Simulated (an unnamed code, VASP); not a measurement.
**Co (Cobalt) in two plane-wave programs**

One calculation is typed for both programs; each brings its own data sets. How far apart do they land? The cell is taken from a series of runs on this material, whose earlier steps may have relaxed, scaled, displaced or heated it; both programs get it as it stands.

Program: the unnamed code. Level of theory: plane waves, with VASP 6.6.1 beside it; PBEsol. Results are calculated unless marked as measured.

## (1) The starting structure

Symmetry: P6_3/mmc, No. 194, hexagonal system. The conventional cell has a = 2.507 Å, b = 2.507 Å, c = 4.070 Å, α = 90.00°, β = 90.00°, γ = 120.00°. Nearest to Co lie 12 Co at 2.50 to 2.51 Å.

## (2) the unnamed code: single point, PBEsol, pair 1

The unnamed code runs on its default PAW (the set named soft_2) files.

A single point takes one fixed geometry, so differences don't come from the geometry; what else differs is listed under the comparison.

Contents of input.yaml:

```yaml
crystal:
  lattice:
    - [2.5074, 0.0, 0.0]
    - [-1.2537, 2.1714720974, 0.0]
    - [0.0, 0.0, 4.0699]
  atoms:
    - { symbol: Co, position: [0.3333333333, 0.6666666667, 0.25], spin: 2.0 }
    - { symbol: Co, position: [0.6666666667, 0.3333333333, 0.75], spin: 2.0 }
magnetization:
  spin_polarized: true
kpoints:
  mp_grid: { grid: [18, 18, 10] }
hamiltonian:
  xc: pbesol
scf:
  occupations: { method: fermi_dirac, width: 0.15 }
checkpoint:
  write: ground.run
  compress: false
  write_wavefunctions: false
  write_every: 100000
```

Command:

```sh
> dft run input.yaml --threads 2 --pin off --max-ram 5120MiB --backend cpu --events-out ev --progress --plain --runs-dir out
```

Numbers of over 12 decimals in the logs are rounded to 6 here.

The log of the run:

```text
Engine: dft, aarch64-unknown-linux-gnu
Pseudopotentials: kind: paw
Pseudopotential: Co, paw, valence charge 17, recommended cutoff 420 eV (normal), Co.paw
Functional definition: PBEsol
  exchange = pbesol_x
  correlation = pbesol_c
Crystal: 2 atoms, lattice volume = 22.160 Å³
Basis set: ecut = 420 eV, 415 PW (Γ)
Bands: 23, of which v1, the nominal top of the filled ones, is band 17 counted from 1 (16 counted from 0)
Symmetry: 24 space group operations
Space group: P63/mmc (ITA 194), of the structure as read, at distance tolerance 2.8e-5 Å
Magnetic group: BNS 194.263 (UNI 1493), of the structure as read, at distance tolerance 2.8e-5 Å
k-points: 222 of 3240
Non-local potential: Co, projectors of the file, l = 0: 3, l = 1: 2, l = 2: 3, l = 3: 1
PAW form: soft (Blöchl's): semilocal exchange-correlation on the pseudo side does not see the compensation charge
PAW frozen core: Co, regenerated for the run's functional, and the local potential with it (the file was generated under x = pbe(κ = 0.804, μ = 0.219515), c = pbe(β = 0.066725))
PAW one-centre angular grid: Co, 590 points (default); XC on 64 Gauss nodes
Initial density: superposition of atomic densities (chi_scale 0.1, normalization cell)
Starting moments: Σ|m| = 4 μB on 2 of 2 sites
Initial wavefunctions: pseudopotential atomic-orbital guess
Functional: x = pbesol(κ = 0.804, μ = 0.123457), c = pbesol(β = 0.046)
SCF iter   1: F=—  HF=-10185.702280 eV  |F-HF|=—  |Δ(HF+E_count)|=         —  Δρ=7.73e-2 (↑7.61e-2 ↓7.73e-2)  dr2=2.87e0  dr2_m=4.41e-2  M=3.356 μB ∫|m|=3.493 μB  β_m=0.30  ethr=3.10e-3  ⟨swp⟩=4.7  Hψ=37041  notcnv=0
Mixer restart at iter 1: flushing history
preconditioner: auto → none  [metal: Δε(μ)=0.005 eV  Ē_g=8.972 eV  σ=0.150 eV  W_gap=0.01  n_scr=8 (ndim 8)  ℏωp=33.5 eV  f_vac=0.000  D(μ)=2.13/eV (n_scr^D=22)  sad-step TF]
SCF iter   2: F=—  HF=-10184.735688 eV  |F-HF|=—  |Δ(HF+E_count)|=   9.67e-1  Δρ=3.02e-2 (↑1.15e-2 ↓3.02e-2)  dr2=1.95e-1  dr2_m=4.78e-2  M=3.454 μB ∫|m|=3.629 μB  β_m=0.34  ethr=3.10e-3  ⟨swp⟩=2.4  Hψ=20791  notcnv=0  defer=9
SCF iter   3: F=—  HF=-10185.197351 eV  |F-HF|=—  |Δ(HF+E_count)|=   4.62e-1  Δρ=1.61e-2 (↑1.61e-2 ↓7.31e-3)  dr2=2.00e-2  dr2_m=1.77e-2  M=3.402 μB ∫|m|=3.615 μB  β_m=0.49  ethr=5.73e-4  ⟨swp⟩=1.9  Hψ=12280  notcnv=0  defer=9
SCF iter   4: F=—  HF=-10185.716867 eV  |F-HF|=—  |Δ(HF+E_count)|=   5.20e-1  Δρ=1.37e-2 (↑1.37e-2 ↓1.06e-2)  dr2=6.33e-2  dr2_m=3.69e-3  M=3.321 μB ∫|m|=3.568 μB  β_m=0.74  ethr=5.87e-5  ⟨swp⟩=2.3  Hψ=18238  notcnv=0  defer=9
SCF iter   5: F=—  HF=-10185.975695 eV  |F-HF|=—  |Δ(HF+E_count)|=   2.59e-1  Δρ=3.49e-3 (↑3.49e-3 ↓3.45e-3)  dr2=6.02e-3  dr2_m=2.40e-4  M=3.239 μB ∫|m|=3.521 μB  β_m=0.87  ethr=5.87e-5  ⟨swp⟩=2.0  Hψ=21001  notcnv=0  defer=9
SCF iter   6: F=—  HF=-10185.991048 eV  |F-HF|=—  |Δ(HF+E_count)|=   1.54e-2  Δρ=9.11e-4 (↑9.09e-4 ↓9.11e-4)  dr2=3.55e-4  dr2_m=3.02e-6  M=3.215 μB ∫|m|=3.508 μB  β_m=0.86  ethr=1.77e-5  ⟨swp⟩=2.4  Hψ=19490  notcnv=0  defer=6
SCF iter   7: F=—  HF=-10185.991021 eV  |F-HF|=—  |Δ(HF+E_count)|=   2.69e-5  Δρ=1.98e-4 (↑1.98e-4 ↓6.21e-5)  dr2=2.67e-6  dr2_m=2.64e-6  M=3.214 μB ∫|m|=3.508 μB  β_m=0.78  ethr=1.04e-6  ⟨swp⟩=1.7  Hψ=12694  notcnv=0  defer=2
SCF iter   8: F=—  HF=-10185.991026 eV  |F-HF|=—  |Δ(HF+E_count)|=   5.35e-6  Δρ=7.68e-5 (↑7.68e-5 ↓6.22e-5)  dr2=1.97e-8  dr2_m=9.69e-7  M=3.213 μB ∫|m|=3.508 μB  β_m=0.89  ethr=7.86e-9  ⟨swp⟩=1.6  Hψ=11941  notcnv=0  defer=2
SCF iter   9: F=—  HF=-10185.991026 eV  |F-HF|=—  |Δ(HF+E_count)|=   4.15e-8  Δρ=4.55e-6 (↑3.52e-6 ↓4.55e-6)  dr2=3.02e-9  dr2_m=1.34e-9  M=3.213 μB ∫|m|=3.508 μB  β_m=0.85  ethr=5.79e-11  ⟨swp⟩=2.0  Hψ=17600  notcnv=0  defer=2
SCF iter  10: F=-10185.991026 eV  HF=-10185.991026 eV  |F-HF|=1.09e-11  |Δ(HF+E_count)|=   6.42e-9  Δρ=9.01e-7 (↑4.16e-7 ↓9.01e-7)  dr2=2.41e-10  dr2_m=2.59e-11  M=3.213 μB ∫|m|=3.508 μB  ethr=8.87e-12  ⟨swp⟩=1.0  Hψ=26150  notcnv=0
SCF 1 converged in 10 iterations: F = -10185.991026 eV  dr2 = 2.41e-10
  greatest PAW one-centre occupation: 1.001 electrons in one spin orbital (limit 2), on the Co atom at site 1 (counted from 0), in its partial waves of l = 1
SCF converged after 10 iterations
Magnetization: 3.2134 μB (18.6067 up, 15.3933 down)
Absolute magnetization: 3.5090 μB (∫|ρ↑−ρ↓|, with the PAW one-centre terms)
Spin contamination: 0.0521 ħ² per cell (⟨S²⟩ above its minimum at these occupations)
Per-site moments (μB) at R_I (Å): [(1.674686, 1.030153), (1.674686, 1.030153)]
Free energy (F): -10185.991026 eV
Harris-Foulkes:  -10185.991026 eV  (|F-HF|=1.09e-11)
Internal energy: -10185.834394 eV  (E = F + TS)
E sigma→0 (E₀):  -10185.912710 eV
Entropy (-TS):   -0.156633 eV (-78.316 meV/atom)
Fermi energy:    18.064075 eV
--- Per-component energies (eV) ---
  E_band       = -505.466106
  E_kinetic    = 905.875995
  E_local      = -5723.804522  (includes V_loc(G=0)·N_el)
  E_nonlocal   = 911.447620
  E_hartree    = 2391.097017
  E_xc         = -314.811790
  E_vxc        = -408.100587  (∫ρ·V_xc dr)
  E_paw        = -2964.741267  (= ΣΔE_a)
  E_vpaw       = -973.077244  (= ΣTr[D̂ρ^β])
  E_aug_tail   = 0.000120  (compensation charges beyond the density's cutoff)
  E_ewald      = -5391.274405
  E_core_change = 0.376838  (= ΣΔE_core)
  E_smearing   = -0.156633  (= −TS)
  E_closure    = -0.000000  (closes the sum)
  Σ components = -10185.991026   (vs F -10185.991026, Δ=0.00e0)
```

The job ended after 8.6 s (2 threads of Arm Neoverse V1, shared host).

## (3) VASP: single point, PBEsol, pair 1

The same cell, functional, mesh and smearing now go to VASP, with its own data sets.

Lines of VASP's logs that name or quote its potential files are left out.

Contents of INCAR:

```
SYSTEM = Co
PREC = Accurate
ENCUT = 520
EDIFF = 1E-06
NELM = 200
ISMEAR = -1
SIGMA = 0.15
LREAL = .FALSE.
ALGO = Normal
GGA = PS
NBANDS = 18
ISPIN = 2
MAGMOM = 1.67 1.67
LASPH = .TRUE.
LMAXMIX = 4
LORBIT = 11
LWAVE = .FALSE.
LCHARG = .FALSE.
ISIF = 2
GGA_COMPAT = .FALSE.
KPAR = 2
```

Contents of POSCAR:

```
Co
1.0
    2.5074000000      0.0000000000      0.0000000000
   -1.2537000000      2.1714720974      0.0000000000
    0.0000000000      0.0000000000      4.0699000000
Co
2
Direct
    0.3333333334      0.6666666668      0.2500000000
    0.6666666668      0.3333333334      0.7500000000
```

Contents of KPOINTS:

```
Automatic mesh
0
Gamma
18 18 10
0 0 0
```

PAW data sets: Co (PBE family, release 64).

Command:

```sh
> mpirun -np 2 vasp_std
```

The log of the run:

```text
[banner, memory and clock lines left out]
running    2 mpi-ranks, on    1 nodes
 distrk:  each k-point on    1 cores,    2 groups
 distr:  one band on    1 cores,    1 groups

 POSCAR found type information on POSCAR Co
 POSCAR found :  1 types and       2 ions
|                                                                             |
|               ----> ADVICE to this user running VASP <----                  |
|                                                                             |
|     You enforced a specific xc type in the INCAR file but a different       |
|     [... a line on the potential file left out ...]
|     I HOPE YOU KNOW WHAT YOU ARE DOING!                                     |
|                                                                             |

 LDA part: xc-table for (Slater+PW92), standard interpolation
 POSCAR, INCAR and KPOINTS ok, starting setup
 FFT: planning ... GRIDC
 FFT: planning ... GRID_SOFT
 FFT: planning ... GRID
 WAVECAR not read
 entering main loop
       N       E                     dE             d eps       ncg     rms          rms(c)
DAV:   1     0.800259430492E+02    0.80026E+02   -0.80560E+03 16616   0.131E+03
DAV:   2    -0.147361186557E+02   -0.94762E+02   -0.86217E+02 16046   0.226E+02
DAV:   3    -0.180474676023E+02   -0.33113E+01   -0.31894E+01 17790   0.546E+01
DAV:   4    -0.180984911753E+02   -0.51024E-01   -0.50989E-01 20582   0.570E+00
DAV:   5    -0.180995906003E+02   -0.10994E-02   -0.10994E-02 18294   0.751E-01    0.154E+01
DAV:   6    -0.160457305073E+02    0.20539E+01   -0.11322E+01 16988   0.695E+01    0.795E+00
DAV:   7    -0.155037284563E+02    0.54200E+00   -0.18712E+00 18072   0.261E+01    0.361E+00
DAV:   8    -0.154889522672E+02    0.14776E-01   -0.19938E-02 21422   0.143E+00    0.174E+00
DAV:   9    -0.154737974343E+02    0.15155E-01   -0.38473E-03 25208   0.948E-01    0.608E-01
DAV:  10    -0.154736014163E+02    0.19602E-03   -0.28965E-04 20502   0.198E-01    0.442E-01
DAV:  11    -0.154733880256E+02    0.21339E-03   -0.46886E-04 22130   0.370E-01    0.377E-02
DAV:  12    -0.154733806159E+02    0.74096E-05   -0.33085E-05 16934   0.438E-02    0.176E-02
DAV:  13    -0.154733759532E+02    0.46627E-05   -0.24019E-06 14846   0.198E-02    0.135E-02
DAV:  14    -0.154733765185E+02   -0.56531E-06   -0.97061E-07 11614   0.971E-03
   1 F= -.15473377E+02 E0= -.15393836E+02  d E =-.159081E+00  mag=     3.1986
```

OUTCAR, selected parts (step 3):

```text
ion  position               nearest neighbor table
   1  0.333  0.667  0.250-   2 2.50   2 2.50   2 2.50   2 2.50   2 2.50   2 2.50
   2  0.667  0.333  0.750-   1 2.50   1 2.50   1 2.50   1 2.50   1 2.50   1 2.50

  LATTYP: Found a hexagonal cell.
 ALAT       =     2.5074000000
 C/A-ratio  =     1.6231554598

 Subroutine GETGRP returns: Found 24 space group operations
 (whereof 12 operations were pure point group operations)

The static configuration has the point symmetry D_3d.
 The point group associated with its full space group is D_6h.

 Found    222 irreducible k-points:

   k-points           NKPTS =    222   k-points in BZ     NKDIM =    222   number of bands    NBANDS=     18

   dimension x,y,z NGX =    20 NGY =   20 NGZ =   30
   dimension x,y,z NGXF=    40 NGYF=   40 NGZF=   60

   ENCUT  =  520.0 eV  38.22 Ry    6.18 a.u.   4.66  4.66  7.57*2*pi/ulx,y,z

   NELECT =      18.0000    total number of electrons

 k-points in reciprocal lattice and weights: Automatic mesh
   0.00000000  0.00000000  0.00000000       0.000
   0.05555556  0.00000000  0.00000000       0.002
   0.11111111  0.00000000  0.00000000       0.002
   0.16666667 -0.00000000  0.00000000       0.002
   0.22222222 -0.00000000  0.00000000       0.002
   0.27777778  0.00000000  0.00000000       0.002
   0.33333333  0.00000000  0.00000000       0.002
   0.38888889 -0.00000000  0.00000000       0.002
   0.44444444 -0.00000000  0.00000000       0.002
[...]
0.33333333  0.27777778  0.50000000       0.004
   0.33333333  0.33333333  0.50000000       0.001

 average (electrostatic) potential at core
       1 -78.4557       2 -78.4557

 E-fermi :   9.7919

 spin component 1
 k-point     1 :       0.0000    0.0000    0.0000
  band No.  band energies     occupation
    ...
      8       7.8982      1.00000
      9       7.8982      1.00000
     10       8.9570      0.99619
     11       8.9570      0.99619
     12       9.6111      0.76947
     13      15.8798      0.00000
     14      31.5613      0.00000
     15      33.9399      0.00000
     16      33.9399      0.00000
     17      34.5797      0.00000
    ...

 k-point     2 :       0.0556    0.0000    0.0000
  band No.  band energies     occupation
    ...
      7       7.5930      1.00000
      8       7.8438      1.00000
      9       7.8668      1.00000
     10       8.4631      0.99986
     11       8.9705      0.99583
     12      10.2318      0.05054
     13      15.8983      0.00000
     14      30.7166      0.00000
     15      32.4135      0.00000
     16      32.6869      0.00000
    ...

 k-point     3 :       0.1111    0.0000    0.0000
  band No.  band energies     occupation
    ...
      7       7.5548      1.00000
      8       7.7212      1.00000
      9       7.7811      1.00000
     10       8.0167      0.99999
     11       9.0045      0.99478
     12      11.1864      0.00009
     13      15.9583      0.00000
     14      28.3924      0.00000
     15      31.0471      0.00000
     16      31.6206      0.00000
    ...

 k-point     4 :       0.1667   -0.0000    0.0000
  band No.  band energies     occupation
    ...
      7       7.6730      1.00000
      8       7.7040      1.00000
      9       7.8442      1.00000
     10       7.9222      1.00000
     11       9.0464      0.99310
     12      12.2507      0.00000
     13      16.0720      0.00000
     14      25.8214      0.00000
     15      29.5013      0.00000
     16      31.0219      0.00000
    ...

 k-point     5 :       0.2222   -0.0000    0.0000
  band No.  band energies     occupation
    ...
      7       7.7123      1.00000
      8       7.9602      1.00000
      9       7.9651      0.99999
     10       8.1771      0.99998
     11       9.0862      0.99103
     12      13.4039      0.00000
     13      16.2524      0.00000
     14      23.3227      0.00000
     15      28.0960      0.00000
     16      30.2962      0.00000
    ...

 k-point     6 :       0.2778    0.0000    0.0000
  band No.  band energies     occupation
    ...
      7       7.5860      1.00000
      8       8.2903      0.99996
      9       8.3094      0.99995
     10       8.4610      0.99986
     11       9.1186      0.98889
     12      14.6358      0.00000
     13      16.4778      0.00000
     14      21.0220      0.00000
     15      26.8621      0.00000
     16      28.4540      0.00000
    ...

  Total       -1.9176255     -1.9176255     -1.9804201      0.0000000     -0.0000000      0.0000000
  in kB     -138.6477340   -138.6477340   -143.1878890      0.0000000     -0.0000000      0.0000000
  external PRESSURE =    -140.1611190 kB  Pullay stress =       0.0000000 kB

  energy-cutoff  :      520.00
  volume of cell :       22.16
      direct lattice vectors                 reciprocal lattice vectors
     2.507400000  0.000000000  0.000000000     0.398819494  0.230258542  0.000000000
    -1.253700000  2.171472097  0.000000000     0.000000000  0.460517085  0.000000000
     0.000000000  0.000000000  4.069900000     0.000000000  0.000000000  0.245706283

 POSITION                                       TOTAL-FORCE (eV/Angst)
 -----------------------------------------------------------------------------------
      0.00000      1.44765      1.01747        -0.000000      0.000000      0.000000
      1.25370      0.72382      3.05242         0.000000     -0.000000      0.000000
 -----------------------------------------------------------------------------------
    total drift:                                0.000000      0.000000      0.000000

  FREE ENERGIE OF THE ION-ELECTRON SYSTEM (eV)
  ---------------------------------------------------
  free  energy   TOTEN  =       -15.4733765185 eV

  energy  without entropy=      -15.3142953673  energy(sigma->0) =      -15.39383594

 total charge
# of ion       s       p       d       tot
------------------------------------------
    1        0.480   0.506   7.244   8.231
    2        0.480   0.506   7.244   8.231
--------------------------------------------------
tot          0.961   1.012  14.488  16.461

 magnetization (x)
# of ion       s       p       d       tot
------------------------------------------
    1       -0.014  -0.048   1.679   1.617
    2       -0.014  -0.048   1.679   1.617
--------------------------------------------------
tot         -0.028  -0.097   3.359   3.234

[... 6 further parts left out ...]
```

The magnetic state follows from one typed start and may not be the lowest.

## (4) Side by side

Known differences besides the potentials themselves: VASP starts from the moments at which the unnamed code ended; the data sets hold 34 valence electrons in the unnamed code (on its default PAW (the set named soft_2) files) and 18 in VASP; the cutoff is 420 eV in the unnamed code and 520 eV in VASP; the unnamed code makes its cores anew for this functional, VASP keeps those of its PBE data sets; site moments are counted in spheres of each program's own size. Total energies have different zeros and are not compared.

The two programs side by side:

```csv
quantity,unnamed code,VASP,difference
total moment (μB),3.21,3.20,+0.01
moment on Co1 (μB),1.68,1.62,+0.06
moment on Co2 (μB),1.68,1.62,+0.06
```

## (5) the unnamed code: single point, PBEsol, pair 2

A single point takes one fixed geometry, so differences don't come from the geometry; what else differs is listed under the comparison.

The cell is taken from a series of runs on this material, whose earlier steps may have relaxed, scaled, displaced or heated it; both programs get it as it stands.

input.yaml, the sections that differ from step 2:

```yaml
crystal:
  lattice:
    - [2.5074, 0.0, 0.0]
    - [-1.2537, 2.1714720974, 0.0]
    - [0.0, 0.0, 4.0699]
  atoms:
    - { symbol: Co, position: [0.3333333333, 0.6666666667, 0.25], spin: 2.0 }
    - { symbol: Co, position: [0.6666666667, 0.3333333333, 0.75], spin: -2.0 }
output:
  write_density: true
  write_potential: true
  elf: true
  volumetric_format: npy
# magnetization, kpoints, hamiltonian, scf, checkpoint: as in step 2
```

Command:

```sh
> dft run input.yaml --threads 2 --pin off --max-ram 5120MiB --backend cpu --events-out ev --progress --plain --runs-dir out
```

The log of the run:

```text
[...]
Crystal: 2 atoms, lattice volume = 22.160 Å³
Basis set: ecut = 420 eV, 415 PW (Γ)
Bands: 23, of which v1, the nominal top of the filled ones, is band 17 counted from 1 (16 counted from 0)
Symmetry: 12 space group operations
[...]
k-points: 222 of 3240 (time reversal used)
[...]
Starting moments: Σ|m| = 4 μB on 2 of 2 sites
[...]
k-point 0 ↑: bands = [... 13 lower, 15.8035, 15.8035, 16.1572, 16.1572, 17.2286, 17.2286, 17.7834, 24.0977, ... 2 higher]
  k-point 1 ↑: bands = [... 13 lower, 15.7768, 15.7768, 16.2192, 16.2192, 17.2234, 17.2234, 17.3854, 24.6956, ... 2 higher]
  k-point 2 ↑: bands = [... 13 lower, 15.7051, 15.7051, 16.3706, 16.3706, 16.5446, 17.2016, 17.2016, 26.1634, ... 2 higher]
  k-point 221 ↓: bands = [... 13 lower, 16.3332, 17.8803, 17.8803, 19.1252, 19.1252, 24.2329, 24.2329, 25.9092, ... 2 higher]
[key lines of the parts left out:]
SCF converged after 19 iterations
Magnetization: 3.2134 μB (18.6067 up, 15.3933 down)
Free energy (F): -10185.991026 eV
Fermi energy:    18.064079 eV
```

It took 31 s on 2 threads of Arm Neoverse V1, shared host.

## (6) VASP: single point, PBEsol, pair 2

The same cell, functional, mesh and smearing now go to VASP, with its own data sets.

INCAR is that of step 3.

POSCAR is that of step 3.

KPOINTS is that of step 3.

Command:

```sh
> mpirun -np 2 vasp_std
```

The log of the run:

```text
[banner, memory and clock lines left out]
running    2 mpi-ranks, on    1 nodes
[...]
[... a notice as in an earlier step ...]

 LDA part: xc-table for (Slater+PW92), standard interpolation
 POSCAR, INCAR and KPOINTS ok, starting setup
[...]
entering main loop
       N       E                     dE             d eps       ncg     rms          rms(c)
[... 14 cycles as in an earlier step ...]
   1 F= -.15473377E+02 E0= -.15393836E+02  d E =-.159081E+00  mag=     3.1986
```

Hardware: 2 MPI ranks of Intel Xeon 6975P-C (Granite Rapids), shared host.

From OUTCAR (step 6):

```text
[... 7 parts as in an earlier step ...]

[... 1 further part left out ...]
[key lines of the parts left out:]
E-fermi :   9.7919
```

The run ends at a pressure of -14.02 GPa.

## (7) Differences

What differs besides the data sets and the points named for the pairs above, as far as they apply: the data sets hold 34 valence electrons in the unnamed code (on its default PAW (the set named soft_2) files) and 18 in VASP. Total energies have different zeros and are not compared.

Compared:

```csv
quantity,unnamed code,VASP,difference
total moment (μB),3.21,3.20,+0.01
moment on Co1 (μB),1.68,1.62,+0.06
moment on Co2 (μB),1.68,1.62,+0.06
```

(Part 1 of 2 ends here.)

[Lines on the potential files, build, host, timing and source positions are cut from VASP's logs without a mark.]

[Logs are printed without paths, hosts, clocks, repeated set-up lines and the standing remarks that a program may print on its own settings, such as how far it seeks lower states.]

[Hosts, paths, dates, database ids (printed as entryN), source tags and the programs' standing remarks are cut or masked in the printed files.]

[VASP runs that did not converge can be left out without a line of their own.]
